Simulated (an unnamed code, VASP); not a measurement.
# Bi2Te3 (Tellurobismuthite): VASP beside the unnamed code, part 2 of 2

One calculation is typed for both programs; each brings its own data sets. How far apart do they land? The cell is taken from a series of runs on this material, whose earlier steps may have relaxed, scaled, displaced or heated it; both programs get it as it stands.

VASP 6.6.1 and the unnamed code.

So far: Set-up; the unnamed code: single point, HSE06.

## Step 3: VASP: single point, HSE06

Level of this step: HSE06; plane waves and PAW (Bi_d, Te) (VASP).

The same cell, functional, mesh and smearing now go to VASP, with its own data sets.

Lines of VASP's logs that name or quote its potential files are left out.

The run reads the wave functions of an earlier VASP run, which isn't shown here.

Input file INCAR:

```
SYSTEM = Bi2Te3
PREC = Accurate
ENCUT = 400
EDIFF = 1E-06
NELM = 100
ISMEAR = -1
SIGMA = 0.02
LREAL = .FALSE.
ALGO = Normal
LHFCALC = .TRUE.
AEXX = 0.25
GGA = PE
HFSCREEN = 0.208
LASPH = .TRUE.
NBANDS = 30
PRECFOCK = Fast
LORBIT = 11
LWAVE = .FALSE.
LCHARG = .FALSE.
KPAR = 8
NCORE = 2
ISIF = 2
```

Input file POSCAR:

```
Bi2Te3
1.0
    2.1930000000      1.2661291403     10.1656666667
   -2.1930000000      1.2661291403     10.1656666667
    0.0000000000     -2.5322582807     10.1656666667
Bi Te
2 3
Direct
    0.6000000000      0.6000000000      0.6000000000
    0.4000000000      0.4000000000      0.4000000000
    0.7905000000      0.7905000000      0.7905000000
    0.2095000000      0.2095000000      0.2095000000
    0.0000000000      0.0000000000      0.0000000000
```

Input file KPOINTS:

```
Automatic mesh
0
Gamma
4 4 4
0 0 0
```

The projector-augmented-wave data sets are Bi_d and Te (PBE family, release 64).

Started as:

```
$ mpirun -np 16 vasp_std
```

Numbers of over 12 decimals in the logs are rounded to 6 here.

The program printed:

```text
[banner, memory and clock lines left out]
running   16 mpi-ranks, on    1 nodes
 distrk:  each k-point on    2 cores,    8 groups
 distr:  one band on    2 cores,    1 groups

 POSCAR found type information on POSCAR BiTe
 POSCAR found :  2 types and       5 ions
 LDA part: xc-table for (Slater+PW92), standard interpolation
 found WAVECAR, reading the header
 POSCAR, INCAR and KPOINTS ok, starting setup
 FFT: planning ... GRIDC
 FFT: planning ... GRID_SOFT
 FFT: planning ... GRID
 reading WAVECAR
 the WAVECAR file was read successfully
 initial charge from wavefunction
 entering main loop
       N       E                     dE             d eps       ncg     rms          rms(c)
DAV:   1    -0.222576617019E+02   -0.22258E+02   -0.29831E+00   780   0.109E+01    0.170E+01
DAV:   2    -0.222835970068E+02   -0.25935E-01   -0.13783E-01  1084   0.226E+00    0.113E+01
DAV:   3    -0.222817163121E+02    0.18807E-02   -0.80012E-03  1028   0.506E-01    0.707E+00
DAV:   4    -0.222816302638E+02    0.86048E-04   -0.16188E-03   910   0.211E-01    0.428E+00
DAV:   5    -0.222815578743E+02    0.72389E-04   -0.25917E-04   890   0.119E-01    0.258E+00
DAV:   6    -0.222815400725E+02    0.17802E-04   -0.12165E-04   872   0.609E-02    0.156E+00
DAV:   7    -0.222815394465E+02    0.62603E-06   -0.19921E-05   766   0.244E-02    0.943E-01
DAV:   8    -0.222815428722E+02   -0.34257E-05   -0.71190E-06   770   0.145E-02    0.567E-01
DAV:   9    -0.222815469435E+02   -0.40713E-05   -0.19056E-06   612   0.835E-03    0.341E-01
DAV:  10    -0.222815496435E+02   -0.26999E-05   -0.52266E-07   498   0.531E-03    0.204E-01
DAV:  11    -0.222815514559E+02   -0.18124E-05   -0.31470E-07   492   0.440E-03    0.123E-01
DAV:  12    -0.222815526081E+02   -0.11522E-05   -0.14602E-07   486   0.295E-03    0.735E-02
DAV:  13    -0.222815533257E+02   -0.71756E-06   -0.63099E-08   486   0.233E-03
   1 F= -.22281553E+02 E0= -.22281553E+02  d E =-.758782E-08
```

Parts of OUTCAR (step 3):

```text
ion  position               nearest neighbor table
   1  0.600  0.600  0.600-   4 3.07   4 3.07   4 3.07   5 3.25   5 3.25   5 3.25
   2  0.400  0.400  0.400-   3 3.07   3 3.07   3 3.07   5 3.25   5 3.25   5 3.25
   3  0.791  0.791  0.791-   2 3.07   2 3.07   2 3.07   4 3.64   4 3.64   4 3.64
   4  0.209  0.209  0.209-   1 3.07   1 3.07   1 3.07   3 3.64   3 3.64   3 3.64
   5  0.000  0.000  0.000-   1 3.25   2 3.25   1 3.25   1 3.25   2 3.25   2 3.25

  LATTYP: Found a trigonal (rhomboedric) cell.
 ALAT       =    10.4763118882
 COS(alpha) =     0.9123624111

 Subroutine GETGRP returns: Found 12 space group operations
 (whereof 12 operations were pure point group operations)

The static configuration has the point symmetry D_3d.

 Found     13 irreducible k-points:

   k-points           NKPTS =     13   k-points in BZ     NKDIM =     64   number of bands    NBANDS=     30

   dimension x,y,z NGX =    70 NGY =   70 NGZ =   70
   dimension x,y,z NGXF=   140 NGYF=  140 NGZF=  140

   ENCUT  =  400.0 eV  29.40 Ry    5.42 a.u.  17.08 17.08 17.08*2*pi/ulx,y,z

   NELECT =      48.0000    total number of electrons

 k-points in reciprocal lattice and weights: Automatic mesh
   0.00000000  0.00000000  0.00000000       0.016
   0.25000000  0.00000000  0.00000000       0.094
   0.50000000  0.00000000  0.00000000       0.047
   0.25000000  0.25000000  0.00000000       0.094
   0.50000000  0.25000000  0.00000000       0.188
  -0.25000000  0.25000000  0.00000000       0.094
   0.50000000  0.50000000  0.00000000       0.047
   0.25000000  0.25000000  0.25000000       0.031
   0.50000000  0.25000000  0.25000000       0.094
  -0.25000000  0.25000000  0.25000000       0.094
   0.50000000  0.50000000  0.25000000       0.094
  -0.25000000  0.50000000  0.25000000       0.094
   0.50000000  0.50000000  0.50000000       0.016

  exchange ACFDT corr.  =         0.00000000  see jH, gK, PRB 81, 115126

 average (electrostatic) potential at core
       1 -99.3067       2 -99.3067       3 -84.4002       4 -84.4002       5 -84.1772

 E-fermi :   6.2480

 k-point     1 :       0.0000    0.0000    0.0000
  band No.  band energies     occupation
    ...
     20       3.9872      2.00000
     21       3.9872      2.00000
     22       4.9025      2.00000
     23       4.9025      2.00000
     24       5.9525      2.00000
     25       6.5433      0.00000
     26       6.8967      0.00000
     27       6.8967      0.00000
     28       8.3582      0.00000
     29       8.5193      0.00000
    ...

 k-point     2 :       0.2500    0.0000    0.0000
  band No.  band energies     occupation
    ...
     20       3.4425      2.00000
     21       3.7496      2.00000
     22       4.7835      2.00000
     23       4.9545      2.00000
     24       5.2682      2.00000
     25       7.2959      0.00000
     26       7.7556      0.00000
     27       7.7880      0.00000
     28       8.9274      0.00000
     29       8.9538      0.00000
    ...

 k-point     3 :       0.5000    0.0000    0.0000
  band No.  band energies     occupation
    ...
     20       2.3878      2.00000
     21       2.6605      2.00000
     22       3.2599      2.00000
     23       4.8458      2.00000
     24       5.3692      2.00000
     25       6.8420      0.00000
     26       7.3437      0.00000
     27       9.1840      0.00000
     28       9.2061      0.00000
     29       9.7224      0.00000
    ...

  Total        0.1314707      0.1314707     -0.0886721      0.0000000      0.0000000      0.0000000
  in kB        1.2437576      1.2437576     -0.8388686      0.0000000      0.0000000      0.0000000
  external PRESSURE =       0.5495489 kB  Pullay stress =       0.0000000 kB

  energy-cutoff  :      400.00
  volume of cell :      169.36
      direct lattice vectors                 reciprocal lattice vectors
     2.193000000  1.266129140 10.165666667     0.227998176  0.131634808  0.032790111
    -2.193000000  1.266129140 10.165666667    -0.227998176  0.131634808  0.032790111
     0.000000000 -2.532258281 10.165666667     0.000000000 -0.263269617  0.032790111

 POSITION                                       TOTAL-FORCE (eV/Angst)
 -----------------------------------------------------------------------------------
      0.00000     -0.00000     18.29820         0.000000      0.000000     -0.161785
      0.00000     -0.00000     12.19880         0.000000     -0.000000      0.161785
      0.00000     -0.00000     24.10788         0.000000      0.000000     -0.377522
      0.00000     -0.00000      6.38912         0.000000     -0.000000      0.377522
      0.00000      0.00000      0.00000         0.000000      0.000000      0.000000
 -----------------------------------------------------------------------------------
    total drift:                               -0.000000     -0.000000      0.000001

  FREE ENERGIE OF THE ION-ELECTRON SYSTEM (eV)
  ---------------------------------------------------
  free  energy   TOTEN  =       -22.2815533257 eV

  energy  without entropy=      -22.2815533181  energy(sigma->0) =      -22.28155332

 total charge
# of ion       s       p       d       tot
------------------------------------------
    1        1.651   1.095   9.949  12.695
    2        1.651   1.095   9.949  12.695
    3        1.367   2.041   0.025   3.433
    4        1.367   2.041   0.025   3.433
    5        1.343   2.125   0.021   3.490
--------------------------------------------------
tot          7.378   8.397  19.970  35.745

[... 3 further parts left out ...]
```

The run ends at a pressure of 0.05 GPa, with forces up to 0.38 eV/Å.

## Step 4: Comparison

Known differences besides the potentials themselves: exact exchange at q = 0 is treated differently, which shows on coarse meshes; VASP keeps PBE cores, the unnamed code makes them for the functional; the data sets hold 94 valence electrons in the unnamed code (on PAW files that the input asks for by source) and 48 in VASP; the cutoff is 640 eV in the unnamed code and 400 eV in VASP; VASP takes a coarser grid for exact exchange (PRECFOCK = Fast). Total energies have different zeros and are not compared.

The two programs side by side:

```tsv
quantity	unnamed code	VASP	difference
gap on the k mesh (eV)	0.644	0.591	+0.054
```

Forces (eV/Å; atoms numbered as in POSCAR):

```tsv
atom	unnamed code x, y, z	VASP x, y, z
Bi1	0.000, 0.000, -0.164	0.000, 0.000, -0.162
Bi2	0.000, 0.000, 0.164	0.000, 0.000, 0.162
Te3	0.000, 0.000, -0.384	0.000, 0.000, -0.378
Te4	0.000, 0.000, 0.384	0.000, 0.000, 0.378
Te5	0.000, 0.000, 0.000	0.000, 0.000, 0.000
```

The forces differ by 2.6 meV/Å r.m.s., which is 1.8 % of the r.m.s. force of 0.150 eV/Å (both taken over all components). A gap on the mesh is an upper bound, since the band edges may lie between its points; neither run holds spin-orbit coupling, which can move the band edges of a compound of Bi.

## Step 5: Outcome

```
r.m.s. force difference (single point, HSE06)         : 2.6 meV/Å
difference in gap on the k mesh (single point, HSE06) : 0.054 eV
```

The difference in gap on the k mesh is 0.054 eV (single point, HSE06), within the 0.08 eV picked in this series as the mark of a large difference. The data sets hold unlike numbers of valence electrons (94 in the unnamed code and 48 in VASP), so part of the differences may come from the potentials. Such differences can come from data sets, numerical settings and the points named under the comparisons, not from the functional's error against experiment.

[Lines on the potential files, build, host, timing and source positions are cut from VASP's logs without a mark.]

[Logs are printed without paths, hosts, clocks, repeated set-up lines and the standing remarks that a program may print on its own settings, such as how far it seeks lower states.]

[Hosts, paths, dates, database ids (printed as entryN), source tags and the programs' standing remarks are cut or masked in the printed files.]

[VASP runs that did not converge can be left out without a line of their own.]
